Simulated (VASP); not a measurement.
# LaCo2P2: magnetic moments, functional by functional, part 2 of 2

Aim: the magnetic moments of LaCo2P2 at several levels of theory. The starting structure is a computed structure from the Materials Project. The reference starts from ferromagnetic moments.

VASP 6.6.1.

Results so far: PBEsol 0.48 μB on Co; LDA 0.41 μB on Co; PBE 0.49 μB on Co.

## 5. Run with r2SCAN

Level of this step: r2SCAN, spin-polarised from a ferromagnetic start; plane waves and PAW (La, Co, P) (VASP).

r2SCAN adds the kinetic-energy density, costs more than a GGA and is run with LASPH.

INCAR reads:

```
SYSTEM = LaCo2P2
PREC = Accurate
ENCUT = 400
EDIFF = 1E-07
NELM = 200
ISMEAR = 1
SIGMA = 0.15
LREAL = .FALSE.
ALGO = Normal
METAGGA = R2SCAN
LASPH = .TRUE.
NBANDS = 31
ISPIN = 2
MAGMOM = 0 2.4 2.4 0 0
LMAXMIX = 6
AMIX = 0.2
BMIX = 1E-04
AMIX_MAG = 0.8
BMIX_MAG = 1E-04
LORBIT = 11
LWAVE = .FALSE.
LCHARG = .FALSE.
KPAR = 8
```

POSCAR reads:

```
LaCo2P2
1.0
   -3.8003786470      0.0000000000      0.0000000000
    0.0000000000      3.8003786470      0.0000000000
    1.9001893235     -1.9001893235     -5.5070500327
La Co P
1 2 2
Direct
    0.0000000000      0.0000000000      0.0000000000
    0.2500000000      0.7500000000      0.5000000000
    0.7500000000      0.2500000000      0.5000000000
    0.3503490900      0.3503490900      0.7006981800
    0.6496509100      0.6496509100      0.2993018200
```

KPOINTS reads:

```
Automatic mesh
0
Gamma
8 8 8
0 0 0
```

PAW data sets: La, Co and P (PBE family, release 64).

Run with:

```sh
> mpirun -np 8 vasp_std
```

The program printed:

```text
[banner, memory and clock lines left out]
running    8 mpi-ranks, on    1 nodes
[...]
[... a notice as in an earlier step ...]

 [... a notice as in an earlier step ...]

 LDA part: xc-table for (None), standard interpolation
 POSCAR, INCAR and KPOINTS ok, starting setup
[...]
entering main loop
       N       E                     dE             d eps       ncg     rms          rms(c)
DAV:   1     0.223702978370E+03    0.22370E+03   -0.12937E+04  7788   0.145E+03
DAV:   2    -0.508595173987E+02   -0.27456E+03   -0.24896E+03  7516   0.287E+02
DAV:   3    -0.883833623093E+02   -0.37524E+02   -0.34961E+02  8899   0.121E+02
DAV:   4    -0.916599007868E+02   -0.32765E+01   -0.32197E+01 13158   0.348E+01
[...]
DAV:  21    -0.792858811283E+02    0.15253E-06   -0.16249E-07  6183   0.367E-03    0.130E-03
DAV:  22    -0.792858808668E+02    0.26146E-06   -0.14109E-07  7235   0.378E-03    0.657E-04
DAV:  23    -0.792858808042E+02    0.62553E-07   -0.38097E-08  4878   0.202E-03
   1 F= -.79285881E+02 E0= -.79286346E+02  d E =0.139555E-02  mag=     1.3029
```

Run time: 2.5 min. Hardware: 8 MPI ranks of AMD EPYC 9R45, shared host; peak memory 2.7 GiB.

From OUTCAR (step 5):

```text
  Total        0.0790577      0.0790577     -0.2135772      0.0000000      0.0000000     -0.0000000
  in kB        1.5925088      1.5925088     -4.3022211      0.0000000      0.0000000     -0.0000000
  external PRESSURE =      -0.3724011 kB  Pullay stress =       0.0000000 kB

 POSITION                                       TOTAL-FORCE (eV/Angst)
 -----------------------------------------------------------------------------------
      0.00000      0.00000      0.00000        -0.000000     -0.000000      0.000000
      0.00000      1.90019     -2.75353        -0.000000      0.000000      0.000000
     -1.90019      0.00000     -2.75353         0.000000      0.000000      0.000000
      0.00000      0.00000     -3.85878         0.000000     -0.000000     -0.019123
     -1.90019      1.90019     -1.64827        -0.000000      0.000000      0.019123
 -----------------------------------------------------------------------------------
    total drift:                               -0.000000     -0.000000     -0.000000

  FREE ENERGIE OF THE ION-ELECTRON SYSTEM (eV)
  ---------------------------------------------------
  free  energy   TOTEN  =       -79.2858808042 eV

  energy  without entropy=      -79.2872763578  energy(sigma->0) =      -79.28634599

 magnetization (x)
# of ion       s       p       d       f       tot
--------------------------------------------------
    1       -0.001  -0.000   0.001  -0.006  -0.006
    2        0.010  -0.007   0.673   0.000   0.676
    3        0.010  -0.007   0.673   0.000   0.676
    4        0.005   0.013   0.000   0.000   0.018
    5        0.005   0.013   0.000   0.000   0.018
--------------------------------------------------
tot          0.029   0.011   1.347  -0.006   1.381

[... 2 parts as in an earlier step ...]

[... 1 further part left out ...]
[key lines of the parts left out:]
E-fermi :  10.1087
```

r2SCAN: the moments inside the Co spheres have a mean size of 0.68 μB, and the cell carries 1.30 μB, with no gap.

## 6. Run with PBEsol + spin-orbit coupling

Spin-orbit coupling is switched on in this step.

INCAR: that of step 5 with these lines changed.

```diff
@@ -9,7 +9,11 @@
 ALGO = Normal
-METAGGA = R2SCAN
+GGA = PS
+LNONCOLLINEAR = .TRUE.
+MAGMOM = 0 0 0 0 0 2.4 0 0 2.4 0 0 0 0 0 0
+NBANDS = 50
+GGA_COMPAT = .FALSE.
 LASPH = .TRUE.
-NBANDS = 31
-ISPIN = 2
-MAGMOM = 0 2.4 2.4 0 0
+LSORBIT = .TRUE.
+LORBMOM = .TRUE.
+ISYM = -1
 LMAXMIX = 6
```

POSCAR is that of step 5.

KPOINTS is that of step 5.

Run with:

```sh
> mpirun -np 8 vasp_ncl
```

The program printed:

```text
[banner, memory and clock lines left out]
running    8 mpi-ranks, on    1 nodes
[...]
[... a notice as in an earlier step ...]

 [... a notice as in an earlier step ...]

 LDA part: xc-table for (Slater+PW92), standard interpolation
 POSCAR, INCAR and KPOINTS ok, starting setup
[...]
entering main loop
       N       E                     dE             d eps       ncg     rms          rms(c)
DAV:   1     0.323493844390E+03    0.32349E+03   -0.12370E+04 51416   0.179E+03
DAV:   2     0.351797962597E+02   -0.28831E+03   -0.27035E+03 56688   0.374E+02
DAV:   3    -0.313377117049E+02   -0.66518E+02   -0.62785E+02 71674   0.189E+02
DAV:   4    -0.411649907217E+02   -0.98273E+01   -0.91117E+01 92972   0.712E+01
[...]
DAV:  38    -0.380298416883E+02    0.23690E-07   -0.18564E-06 49366   0.846E-03    0.627E-04
DAV:  39    -0.380298416417E+02    0.46542E-07   -0.10279E-06 49258   0.668E-03    0.348E-04
DAV:  40    -0.380298416446E+02   -0.29327E-08   -0.54598E-07 48032   0.520E-03
   1 F= -.38029842E+02 E0= -.38029855E+02  d E =0.389833E-04  mag=     0.0006    -0.0014     0.9555
```

Wall time 15 min (8 MPI ranks); peak memory 15 GiB.

OUTCAR, selected parts (step 6):

```text
  Total       -2.2256969     -2.2257002     -1.2387417     -0.0000111      0.0001273     -0.0001272
  in kB      -44.8336244    -44.8336906    -24.9527597     -0.0002234      0.0025642     -0.0025619
  external PRESSURE =     -38.2066916 kB  Pullay stress =       0.0000000 kB

 POSITION                                       TOTAL-FORCE (eV/Angst)
 -----------------------------------------------------------------------------------
      0.00000      0.00000      0.00000        -0.000000     -0.000000      0.000000
      0.00000      1.90019     -2.75353         0.000089      0.000089     -0.000000
     -1.90019      0.00000     -2.75353        -0.000089     -0.000089      0.000000
      0.00000      0.00000     -3.85878        -0.000056      0.000056     -0.335809
     -1.90019      1.90019     -1.64827         0.000056     -0.000056      0.335808
 -----------------------------------------------------------------------------------
    total drift:                                0.000000      0.000000      0.000001

  FREE ENERGIE OF THE ION-ELECTRON SYSTEM (eV)
  ---------------------------------------------------
  free  energy   TOTEN  =       -38.0298416446 eV

  energy  without entropy=      -38.0298806279  energy(sigma->0) =      -38.02985464

 magnetization (x)
# of ion       s       p       d       f       tot
--------------------------------------------------
    1        0.000   0.000   0.000  -0.000   0.000
    2        0.000   0.000   0.000   0.000   0.000
    3        0.000   0.000   0.000   0.000   0.000
    4       -0.000   0.000   0.000   0.000   0.000
    5       -0.000   0.000   0.000   0.000   0.000
--------------------------------------------------
tot          0.000   0.000   0.001  -0.000   0.001

 magnetization (y)
# of ion       s       p       d       f       tot
--------------------------------------------------
    1        0.000  -0.000  -0.000   0.000  -0.000
    2       -0.000   0.000  -0.001   0.000  -0.001
    3       -0.000   0.000  -0.001   0.000  -0.001
    4       -0.000  -0.000   0.000   0.000  -0.000
    5       -0.000  -0.000   0.000   0.000  -0.000
--------------------------------------------------
tot         -0.000  -0.000  -0.001   0.000  -0.001

 magnetization (z)
# of ion       s       p       d       f       tot
--------------------------------------------------
    1       -0.001   0.001   0.005  -0.004   0.001
    2        0.007  -0.002   0.471   0.000   0.477
    3        0.007  -0.002   0.471   0.000   0.477
    4        0.001   0.006   0.000   0.000   0.007
    5        0.001   0.006   0.000   0.000   0.007
--------------------------------------------------
tot          0.016   0.009   0.948  -0.004   0.969

[... 1 part as in an earlier step ...]

[... 2 further parts left out ...]
[key lines of the parts left out:]
E-fermi :   9.9747
```

PBEsol + spin-orbit coupling: the moments inside the Co spheres have a mean size of 0.48 μB, and the cell carries 0.96 μB, with no gap.

## 7. Run with HSE06

HSE06 mixes in a quarter of exact exchange at short range, at far higher cost; in semiconductors this cures much of the gap error, while metals seldom gain. This run uses a 6×6×6 mesh. Its starting orbitals come from a semilocal run on the same mesh, not shown.

INCAR reads:

```
SYSTEM = LaCo2P2
PREC = Accurate
ENCUT = 400
EDIFF = 1E-07
NELM = 200
ISMEAR = 1
SIGMA = 0.15
LREAL = .FALSE.
ALGO = Normal
LHFCALC = .TRUE.
AEXX = 0.25
GGA = PE
HFSCREEN = 0.2
LASPH = .TRUE.
NBANDS = 31
ISPIN = 2
MAGMOM = 0 2.4 2.4 0 0
LMAXMIX = 6
PRECFOCK = Fast
LORBIT = 11
LWAVE = .FALSE.
LCHARG = .FALSE.
KPAR = 8
```

POSCAR is that of step 6.

KPOINTS reads:

```
Automatic mesh
0
Gamma
6 6 6
0 0 0
```

Run with:

```sh
> mpirun -np 8 vasp_std
```

The program printed:

```text
[banner, memory and clock lines left out]
running    8 mpi-ranks, on    1 nodes
[...]
[... a notice as in an earlier step ...]

 LDA part: xc-table for (Slater+PW92), standard interpolation
 found WAVECAR, reading the header
 POSCAR, INCAR and KPOINTS ok, starting setup
[...]
reading WAVECAR
 the WAVECAR file was read successfully
 initial charge from wavefunction
 entering main loop
       N       E                     dE             d eps       ncg     rms          rms(c)
DAV:   1    -0.409017501607E+02   -0.40902E+02   -0.17376E+00  6714   0.216E+01    0.443E+00
DAV:   2    -0.410654703162E+02   -0.16372E+00   -0.47075E+00  5509   0.282E+01    0.506E+00
DAV:   3    -0.410747148570E+02   -0.92445E-02   -0.43441E+00  5364   0.315E+01    0.526E+00
DAV:   4    -0.410310857165E+02    0.43629E-01   -0.40097E+00  5226   0.301E+01    0.534E+00
[...]
DAV:  14    -0.408808303195E+02    0.32501E-02   -0.16628E-01  4965   0.634E+00    0.181E+00
DAV:  15    -0.408790315562E+02    0.17988E-02   -0.10788E-01  5271   0.522E+00    0.149E+00
DAV:  16    -0.408777016775E+02    0.13299E-02   -0.69398E-02  4995   0.411E+00    0.123E+00
 hard stop encountered!  aborting job ...
```

Run time: 61 min. Hardware: 8 MPI ranks.

The run was stopped at its time limit.

## 8. Run with PBEsol from an antiferromagnetic start

INCAR reads:

```
SYSTEM = LaCo2P2
PREC = Accurate
ENCUT = 400
EDIFF = 1E-07
NELM = 200
ISMEAR = 1
SIGMA = 0.15
LREAL = .FALSE.
ALGO = Normal
GGA = PS
NBANDS = 28
ISPIN = 2
MAGMOM = 0 2.4 -2.4 0 0
LASPH = .TRUE.
LMAXMIX = 6
AMIX = 0.2
BMIX = 1E-04
AMIX_MAG = 0.8
BMIX_MAG = 1E-04
LORBIT = 11
LWAVE = .FALSE.
LCHARG = .FALSE.
KPAR = 8
```

POSCAR is that of step 7.

KPOINTS reads:

```
Automatic mesh
0
Gamma
8 8 8
0 0 0
```

Run with:

```sh
> mpirun -np 8 vasp_std
```

The program printed:

```text
[... set-up lines as in an earlier step ...]
 entering main loop
       N       E                     dE             d eps       ncg     rms          rms(c)
DAV:   1     0.269268400813E+03    0.26927E+03   -0.12684E+04  6800   0.156E+03
DAV:   2     0.384856491476E+01   -0.26542E+03   -0.24878E+03  7148   0.301E+02
DAV:   3    -0.388664493731E+02   -0.42715E+02   -0.40250E+02  9244   0.131E+02
DAV:   4    -0.424877924643E+02   -0.36213E+01   -0.34598E+01 12036   0.396E+01
[...]
DAV:  20    -0.376695540942E+02   -0.19793E-06   -0.41095E-06 11264   0.961E-03    0.519E-03
DAV:  21    -0.376695542557E+02   -0.16148E-06   -0.13189E-06 11376   0.886E-03    0.239E-03
DAV:  22    -0.376695542685E+02   -0.12827E-07   -0.22966E-07  8056   0.405E-03
   1 F= -.37669554E+02 E0= -.37668365E+02  d E =-.356921E-02  mag=    -0.0000
```

Elapsed: 42 s, on 8 MPI ranks; peak memory 2.6 GiB.

Parts of OUTCAR (step 8):

```text
  Total       -2.7660073     -2.7660073     -0.8195729      0.0000000     -0.0000000      0.0000000
  in kB      -55.7174388    -55.7174388    -16.5091769      0.0000000     -0.0000000      0.0000000
  external PRESSURE =     -42.6480182 kB  Pullay stress =       0.0000000 kB

 POSITION                                       TOTAL-FORCE (eV/Angst)
 -----------------------------------------------------------------------------------
      0.00000      0.00000      0.00000        -0.000000      0.000000      0.000000
      0.00000      1.90019     -2.75353         0.000000     -0.000000      0.000000
     -1.90019      0.00000     -2.75353         0.000000     -0.000000      0.000000
      0.00000      0.00000     -3.85878        -0.000000      0.000000     -0.333246
     -1.90019      1.90019     -1.64827        -0.000000      0.000000      0.333246
 -----------------------------------------------------------------------------------
    total drift:                               -0.000000      0.000000     -0.000000

  FREE ENERGIE OF THE ION-ELECTRON SYSTEM (eV)
  ---------------------------------------------------
  free  energy   TOTEN  =       -37.6695542685 eV

  energy  without entropy=      -37.6659850630  energy(sigma->0) =      -37.66836453

 magnetization (x)
# of ion       s       p       d       f       tot
--------------------------------------------------
    1        0.000   0.000   0.000   0.000   0.000
    2       -0.000   0.000   0.000   0.000   0.000
    3        0.000  -0.000  -0.000   0.000  -0.000
    4        0.000   0.000   0.000   0.000   0.000
    5        0.000   0.000   0.000   0.000   0.000
--------------------------------------------------
tot          0.000   0.000   0.000   0.000   0.000

[... 1 part as in an earlier step ...]

[... 2 further parts left out ...]
[key lines of the parts left out:]
E-fermi :  10.0033
```

PBEsol from an antiferromagnetic start: the moments inside the Co spheres have a mean size of 0.00 μB, and the cell carries 0.00 μB, with no gap. Against the ferromagnetic start the energy is +10.2 meV an atom, but the run lost its moments.

## 9. All runs side by side

```
                                   run            ended  mean size of the moment on Co (μB)  cell (μB)  gap on the mesh (eV)  core minutes
                                PBEsol        converged                                0.48       0.96                  none          6.27
                                   LDA        converged                                0.41       0.84                  none           4.8
                                   PBE        converged                                0.49       0.98                  none          5.73
                                r2SCAN        converged                                0.68        1.3                  none          20.0
          PBEsol + spin-orbit coupling        converged                                0.48       0.96                  none         121.0
                                 HSE06  cut off by time                                   -          -                     -         488.0
PBEsol from an antiferromagnetic start        converged                                 0.0        0.0                  none           5.6
```

Core minutes are wall time times ranks of the run shown, on a shared host.

## 10. Results

| Property | Result |
| --- | --- |
| mean size of the moment on Co, PBEsol | 0.48 μB |
| mean size of the moment on Co, LDA | 0.41 μB |
| mean size of the moment on Co, PBE | 0.49 μB |
| mean size of the moment on Co, r2SCAN | 0.68 μB |
| mean size of the moment on Co, PBEsol + spin-orbit coupling | 0.48 μB |
| mean size of the moment on Co, PBEsol from an antiferromagnetic start | 0.00 μB |

**Reading.** From the same magnetic start, the Co moment of LaCo2P2 lies between 0.41 μB (LDA) and 0.68 μB (r2SCAN). The run from the antiferromagnetic start lost its moments, so it gives no energy for that order. Orbital moments aren't included. Moments are counted inside the PAW spheres, so the part between the atoms is missing from them. The magnetic order was set by hand and not searched for; longer or canted orders weren't tried. No result to use came from HSE06. Further runs on this material are not shown.

[Lines on the potential files, build, host, timing and source positions are cut from VASP's logs without a mark.]

[Logs are printed without paths, hosts, clocks, repeated set-up lines and the standing remarks that a program may print on its own settings, such as how far it seeks lower states.]

[Hosts, paths, dates, database ids (printed as entryN), source tags and the programs' standing remarks are cut or masked in the printed files.]
